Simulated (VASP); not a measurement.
# NaZnF3 (Pnma) in VASP: electric field gradients with PBEsol

Aim: the electric field gradients of NaZnF3 with PBEsol.

Everything below comes from runs of VASP 6.6.1. Logs are shortened: lines on timing, memory, paths and dates and some standing lists are left out, and cuts for length are marked.

## Step 1: The crystal as given

Symmetry: Pnma, No. 62, orthorhombic system. Conventional cell: a = 5.583 Å, b = 7.702 Å, c = 5.351 Å, α = 90.00°, β = 90.00°, γ = 90.00°. Around Na (site symmetry m) lie 6 F at 2.26 to 2.51 Å. Zn (site symmetry -1) has 6 F at 2.03 Å as nearest neighbours. F (site symmetry 1) is surrounded by 2 Zn at 2.03 Å and 1 Na at 2.28 Å. F (site symmetry m) has 2 Zn at 2.03 Å and 2 Na at 2.26 to 2.32 Å as nearest neighbours.

The cell comes from a database or a generator and needn't be the stable form of this composition.

## Step 2: Electric field gradients, PBEsol

INCAR reads:

```
PREC     = Accurate       # precision mode
ENCUT    = 520            # plane-wave cutoff, eV
EDIFF    = 1E-8           # SCF threshold, eV
ISMEAR   = -1             # smearing method
SIGMA    = 0.02           # smearing width, eV
LREAL    = Auto         
LASPH    = T              # aspherical terms in the spheres
NELM     = 100            # most SCF steps
ALGO     = Fast           # electronic algorithm
ISIF     = 2              # what is computed and relaxed
LWAVE    = F              # write WAVECAR
LCHARG   = F              # write CHGCAR
GGA      = PS             # functional
LEFG     = T            
NBANDS   = 96             # bands
```

KPOINTS reads:

```
Automatic mesh
0
Gamma
  4 3 4
```

POSCAR reads:

```
NaZnF3
1.0
    5.5832596000      0.0000000000      0.0000000000
    0.0000000000      7.7017157200      0.0000000000
    0.0000000000      0.0000000000      5.3505155700
Na Zn F
4 4 12
Direct
    0.9375446900      0.7500000000      0.0188828100
    0.5624553100      0.2500000000      0.5188828100
    0.4375446900      0.7500000000      0.4811171900
    0.0624553100      0.2500000000      0.9811171900
    0.0000000000      0.5000000000      0.5000000000
    0.5000000000      0.5000000000      0.0000000000
    0.5000000000      0.0000000000      0.0000000000
    0.0000000000      0.0000000000      0.5000000000
    0.3014020500      0.4418952700      0.6941144100
    0.1985979500      0.5581047300      0.1941144100
    0.8014020500      0.0581047300      0.8058855900
    0.6985979500      0.9418952700      0.3058855900
    0.6985979500      0.5581047300      0.3058855900
    0.8014020500      0.4418952700      0.8058855900
    0.1985979500      0.9418952700      0.1941144100
    0.3014020500      0.0581047300      0.6941144100
    0.4592835600      0.2500000000      0.1113699000
    0.0407164400      0.7500000000      0.6113699000
    0.9592835600      0.2500000000      0.3886301000
    0.5407164400      0.7500000000      0.8886301000
```

Potentials or basis: VASP PAW PBE potentials, release 64 (Na_pv, Zn, F).

Launch:

```
> cat potpaw_PBE.64/Na_pv/POTCAR potpaw_PBE.64/Zn/POTCAR potpaw_PBE.64/F/POTCAR > POTCAR
> mpirun -np 1 vasp_std > vasp.out
```

OUTCAR:

```text
PREC = Accurate
   ENCUT = 520
   EDIFF = 1E-8
   ISMEAR = -1
   LREAL = Auto
   LASPH = T
   NELM = 100
   ISIF = 2
   GGA = PS

 ion  position               nearest neighbor table
   1  0.938  0.750  0.019-  18 2.26  15 2.28  10 2.28  20 2.32
   2  0.562  0.250  0.519-  17 2.26  16 2.28   9 2.28  19 2.32
   3  0.438  0.750  0.481-  20 2.26  13 2.28  12 2.28  18 2.32
   4  0.062  0.250  0.981-  19 2.26  14 2.28  11 2.28  17 2.32
   5  0.000  0.500  0.500-  10 2.03  14 2.03  13 2.03   9 2.03  18 2.03  19 2.03
   6  0.500  0.500  0.000-   9 2.03  13 2.03  10 2.03  14 2.03  17 2.03  20 2.03
   7  0.500  0.000  0.000-  12 2.03  16 2.03  15 2.03  11 2.03  17 2.03  20 2.03
   8  0.000  0.000  0.500-  11 2.03  15 2.03  12 2.03  16 2.03  18 2.03  19 2.03
   9  0.301  0.442  0.694-   6 2.03   5 2.03   2 2.28
  10  0.199  0.558  0.194-   5 2.03   6 2.03   1 2.28
  11  0.801  0.058  0.806-   8 2.03   7 2.03   4 2.28
  12  0.699  0.942  0.306-   7 2.03   8 2.03   3 2.28
  13  0.699  0.558  0.306-   6 2.03   5 2.03   3 2.28
  14  0.801  0.442  0.806-   5 2.03   6 2.03   4 2.28
  15  0.199  0.942  0.194-   8 2.03   7 2.03   1 2.28
  16  0.301  0.058  0.694-   7 2.03   8 2.03   2 2.28
  17  0.459  0.250  0.111-   6 2.03   7 2.03   2 2.26   4 2.32
  18  0.041  0.750  0.611-   5 2.03   8 2.03   1 2.26   3 2.32
  19  0.959  0.250  0.389-   5 2.03   8 2.03   4 2.26   2 2.32
  20  0.541  0.750  0.889-   6 2.03   7 2.03   3 2.26   1 2.32

  LATTYP: Found a simple orthorhombic cell.
 ALAT       =     5.3505155700
 B/A-ratio  =     1.0434993651
 C/A-ratio  =     1.4394343160

  Lattice vectors:

 A1 = (   0.0000000000,   0.0000000000,   5.3505155700)
 A2 = (   5.5832596000,   0.0000000000,   0.0000000000)
 A3 = (   0.0000000000,   7.7017157200,   0.0000000000)

Analysis of symmetry for initial positions (statically):
=====================================================================
 Subroutine PRICEL returns:
 Original cell was already a primitive cell.

 Routine SETGRP: Setting up the symmetry group for a
 simple orthorhombic supercell.

 Subroutine GETGRP returns: Found  8 space group operations
 (whereof  2 operations were pure point group operations)
 out of a pool of  8 trial point group operations.

The static configuration has the point symmetry S_2 .
 The point group associated with its full space group is D_2h.

Analysis of symmetry for dynamics (positions and initial velocities):
=====================================================================
 Subroutine PRICEL returns:
 Original cell was already a primitive cell.

 Routine SETGRP: Setting up the symmetry group for a
 simple orthorhombic supercell.

 Subroutine GETGRP returns: Found  8 space group operations
 (whereof  2 operations were pure point group operations)
 out of a pool of  8 trial point group operations.

The dynamic configuration has the point symmetry S_2 .
 The point group associated with its full space group is D_2h.

 Subroutine INISYM returns: Found  8 space group operations
 (whereof  2 operations are pure point group operations),
 and found     1 'primitive' translations

----------------------------------------------------------------------------------------

                                     Primitive cell

  volume of cell :     230.0758

  direct lattice vectors                    reciprocal lattice vectors
     5.583259600  0.000000000  0.000000000     0.179106843  0.000000000  0.000000000
     0.000000000  7.701715720  0.000000000     0.000000000  0.129841199  0.000000000
     0.000000000  0.000000000  5.350515570     0.000000000  0.000000000  0.186897877

  length of vectors
     5.583259600  7.701715720  5.350515570     0.179106843  0.129841199  0.186897877

  position of ions in fractional coordinates (direct lattice)
     0.937544690  0.750000000  0.018882810
     0.562455310  0.250000000  0.518882810
     0.437544690  0.750000000  0.481117190
     0.062455310  0.250000000  0.981117190
     0.000000000  0.500000000  0.500000000
     0.500000000  0.500000000  0.000000000
[... 12 lines left out ...]
     0.959283560  0.250000000  0.388630100
     0.540716440  0.750000000  0.888630100

  ion indices of the primitive-cell ions
   primitive index   ion index
                 1           1
                 2           2
                 3           3
                 4           4
                 5           5
                 6           6
[... 12 lines left out ...]
                19          19
                20          20
[... 59 lines left out ...]
   ISPIN  =      1    spin polarized calculation?
   LNONCOLLINEAR =      F non collinear calculations
   LSORBIT =      F    spin-orbit coupling
   LASPH  =      T    aspherical Exc in radial PAW
   ENCUT  =  520.0 eV  38.22 Ry    6.18 a.u.  10.38 14.32  9.95*2*pi/ulx,y,z
   NELM   =    100;   NELMIN=  2; NELMDL= -5     # of ELM steps
   EDIFF  = 0.1E-07   stopping-criterion for ELM
   LREAL  =      T    real-space projection
   EDIFFG = 0.1E-06   stopping-criterion for IOM
   NSW    =      0    number of steps for IOM
   IBRION =     -1    ionic relax: 0-MD 1-quasi-New 2-CG
   NFREE  =      0    steps in history (QN), initial steepest desc. (CG)
   ISIF   =      2    stress and relaxation
   ISYM   =      2    0-nonsym 1-usesym 2-fastsym
   POTIM  = 0.5000    time-step for ionic-motion
   TEBEG  =    0.0;   TEEND  =   0.0 temperature during run
   PSTRESS=    0.0 pullay stress
   NELECT =     160.0000    total number of electrons
   NUPDOWN=      -1.0000    fix difference up-down
   EMIN   =  10.00;   EMAX   =-10.00  energy-range for DOS
   EFERMI =   0.00;   METHOD = LEGACY
   ISMEAR =    -1;   SIGMA  =   0.02  broadening in eV -4-tet -1-fermi 0-gaus
   EFERMI_NEDOS =   21; number of points for ismear=-14 and -15
   IALGO  =     68    algorithm
   IMIX   =      4    mixing-type and parameters
     AMIX     =   0.40;   BMIX     =  1.00
     AMIX_MAG =   1.60;   BMIX_MAG =  1.00
  volume/ion in A,a.u.               =      11.50        77.63
  Fermi-wavevector in a.u.,A,eV,Ry     =   1.450411  2.740880 28.622481  2.103693
  Thomas-Fermi vector in A             =   2.568026
   LORBIT       =      0    0 simple, 1 ext, 2 COOP (PROOUT), +10 PAW based schemes
   GGA     = PS    functional components
   LHFCALC =     F    Hartree Fock is set to
   AEXX    =    0.0000 exact exchange contribution
   IVDW    =     0    specifies the selected vdW correction
   LEPSILON=     F    determine dielectric tensor
   LRPA    =     F    only Hartree local field effects (RPA)
 non-spin polarized calculation
 RMM-DIIS sequential band-by-band and
  energy-cutoff  :      520.00
  volume of cell :      230.08
 maximum number of plane-waves:      6228
 NGX is ok and might be reduce to    42
   NGX = 21   NGY = 29   NGZ = 19

 number of electron     160.0000242 magnetization

 Free energy of the ion-electron system (eV)
  ---------------------------------------------------
  ext. energy  EPLUGINS =         0.00000000
  ---------------------------------------------------
  free energy    TOTEN  =       -85.22300898 eV

  energy without entropy =      -85.22300898  energy(sigma->0) =      -85.22300898

 E-fermi :  -0.2030     XC(G=0): -10.2526

 val. band max:       -0.7356342515   @ k =   0.0000   0.0000   0.0000
 cond. band min:       3.0010602202   @ k =   0.0000   0.0000   0.0000
 fundamental gap:      3.7366944717
 Fermi energy:        -0.2030220337

 k-point     1 :       0.0000    0.0000    0.0000
  band No.  band energies     occupation
      1     -22.2948      2.00000
      2     -22.1312      2.00000
      3     -21.9397      2.00000
      4     -21.9381      2.00000
      5     -21.8942      2.00000
      6     -21.7719      2.00000
[... 1699 lines left out ...]
     91      10.7672      0.00000
     92      10.7690      0.00000
 [bands above 92 left out]

------------------------ aborting loop because EDIFF is reached ----------------------------------------

  FORCE on cell =-STRESS in cart. coord.  units (eV):
  Direction    XX          YY          ZZ          XY          YZ          ZX
  --------------------------------------------------------------------------------------
  -------------------------------------------------------------------------------------
  Total        2.0144719      2.1262816      2.1297774      0.0000000      0.0000000      0.0000000
  in kB       14.0281645     14.8067733     14.8311170      0.0000000      0.0000000      0.0000000
  external PRESSURE =      14.5553516 kB  Pullay stress =       0.0000000 kB

 VOLUME and BASIS-vectors are now :
 -----------------------------------------------------------------------------
  energy-cutoff  :      520.00
  volume of cell :      230.08
      direct lattice vectors                 reciprocal lattice vectors
     5.583259600  0.000000000  0.000000000     0.179106843  0.000000000  0.000000000
     0.000000000  7.701715720  0.000000000     0.000000000  0.129841199  0.000000000
     0.000000000  0.000000000  5.350515570     0.000000000  0.000000000  0.186897877

 POSITION                                       TOTAL-FORCE (eV/Angst)
 -----------------------------------------------------------------------------------
      5.23456      5.77629      0.10103        -0.001251      0.000000     -0.012523
      3.14033      1.92543      2.77629         0.001251      0.000000     -0.012523
      2.44293      5.77629      2.57423        -0.001251      0.000000      0.012523
      0.34870      1.92543      5.24948         0.001251      0.000000      0.012523
      0.00000      3.85086      2.67526        -0.000000      0.000000      0.000000
      2.79163      3.85086      0.00000        -0.000000      0.000000      0.000000
[... 12 lines left out ...]
      5.35593      1.92543      2.07937         0.003077      0.000000      0.013775
      3.01896      5.77629      4.75463        -0.003077      0.000000      0.013775
 -----------------------------------------------------------------------------------
    total drift:                                0.000000     -0.000000      0.000000

  FREE ENERGIE OF THE ION-ELECTRON SYSTEM (eV)
  ---------------------------------------------------
  free  energy   TOTEN  =       -85.2230089792 eV

  energy  without entropy=      -85.2230089792  energy(sigma->0) =      -85.22300898

 Electric field gradients (V/A^2)
---------------------------------------------------------------------
 ion       V_xx      V_yy      V_zz      V_xy      V_xz      V_yz
---------------------------------------------------------------------
   1      -3.685     4.925    -1.240     0.000    -3.867     0.000
   2      -3.685     4.925    -1.240    -0.000     3.867    -0.000
   3      -3.685     4.925    -1.240     0.000     3.867     0.000
   4      -3.685     4.925    -1.240    -0.000    -3.867    -0.000
   5      -0.617     0.348     0.269    -5.356    -1.107     1.140
   6      -0.617     0.348     0.269    -5.356     1.107    -1.140
[... 12 lines left out ...]
  19     -52.123    86.523   -34.400     0.000     1.424    -0.000
  20     -52.123    86.523   -34.400     0.000    -1.424    -0.000
---------------------------------------------------------------------

 Electric field gradients after diagonalization (V/A^2)
 (convention: |V_zz| > |V_xx| > |V_yy|)
----------------------------------------------------------------------
 ion       V_xx      V_yy      V_zz     asymmetry (V_yy - V_xx)/ V_zz
----------------------------------------------------------------------
   1       4.925     1.594    -6.518       0.511
   2       4.925     1.594    -6.518       0.511
   3       4.925     1.594    -6.518       0.511
   4       4.925     1.594    -6.518       0.511
   5      -5.513    -0.194     5.708       0.932
   6      -5.513    -0.194     5.708       0.932
[... 12 lines left out ...]
  19     -52.236   -34.286    86.523       0.207
  20     -52.236   -34.286    86.523       0.207
----------------------------------------------------------------------

           NMR quadrupolar parameters

 Cq : quadrupolar parameter    Cq=e*Q*V_zz/h
 eta: asymmetry parameters     (V_yy - V_xx)/ V_zz
 Q  : nuclear electric quadrupole moment in mb (millibarn)
----------------------------------------------------------------------
 ion       Cq(MHz)       eta       Q (mb)
----------------------------------------------------------------------
   1      -0.016       0.511       1.000
   2      -0.016       0.511       1.000
   3      -0.016       0.511       1.000
   4      -0.016       0.511       1.000
   5       0.014       0.932       1.000
   6       0.014       0.932       1.000
[... 12 lines left out ...]
  19       0.209       0.207       1.000
  20       0.209       0.207       1.000
----------------------------------------------------------------------
```

Run time: 7.9 min. Hardware: 1 thread of AMD EPYC 9R45 (Zen 5), shared host; peak memory 0.42 GiB.

Results:

```yaml
Free_energy: -85.2230 eV
Pressure: 1.5 GPa
Largest_force: 0.024 eV/Å
Band_gap_on_the_k_mesh: 3.74 eV, direct
```

Forces in eV/Å, atoms in the order of the input:
```
Na  -0.001  0.000 -0.013
Na   0.001  0.000 -0.013
Na  -0.001  0.000  0.013
Na   0.001  0.000  0.013
Zn   0.000  0.000  0.000
Zn   0.000  0.000  0.000
Zn   0.000  0.000  0.000
Zn   0.000  0.000  0.000
F   -0.016  0.018  0.001
F    0.016 -0.018  0.001
F   -0.016 -0.018 -0.001
F    0.016  0.018 -0.001
F    0.016 -0.018 -0.001
F   -0.016  0.018 -0.001
F    0.016  0.018  0.001
F   -0.016 -0.018  0.001
F    0.003  0.000 -0.014
F   -0.003  0.000 -0.014
F    0.003  0.000  0.014
F   -0.003  0.000  0.014
```

Electric field gradients, principal values (V/Å²):
```tsv
atom	Vxx	Vyy	Vzz
1 Na	1.594	4.925	-6.518
2 Na	1.594	4.925	-6.518
3 Na	1.594	4.925	-6.518
4 Na	1.594	4.925	-6.518
5 Zn	-0.194	-5.513	5.708
6 Zn	-0.194	-5.513	5.708
7 Zn	-0.194	-5.513	5.708
8 Zn	-0.194	-5.513	5.708
9 F	-38.940	-48.975	87.915
10 F	-38.940	-48.975	87.915
11 F	-38.940	-48.975	87.915
12 F	-38.940	-48.975	87.915
13 F	-38.940	-48.975	87.915
14 F	-38.940	-48.975	87.915
15 F	-38.940	-48.975	87.915
16 F	-38.940	-48.975	87.915
17 F	-34.286	-52.236	86.523
18 F	-34.286	-52.236	86.523
19 F	-34.286	-52.236	86.523
20 F	-34.286	-52.236	86.523
```

Caveat: the PAW data sets were made with another functional, which shifts forces and pressure a little. As with any semilocal functional, this PBEsol gap is likely too small.
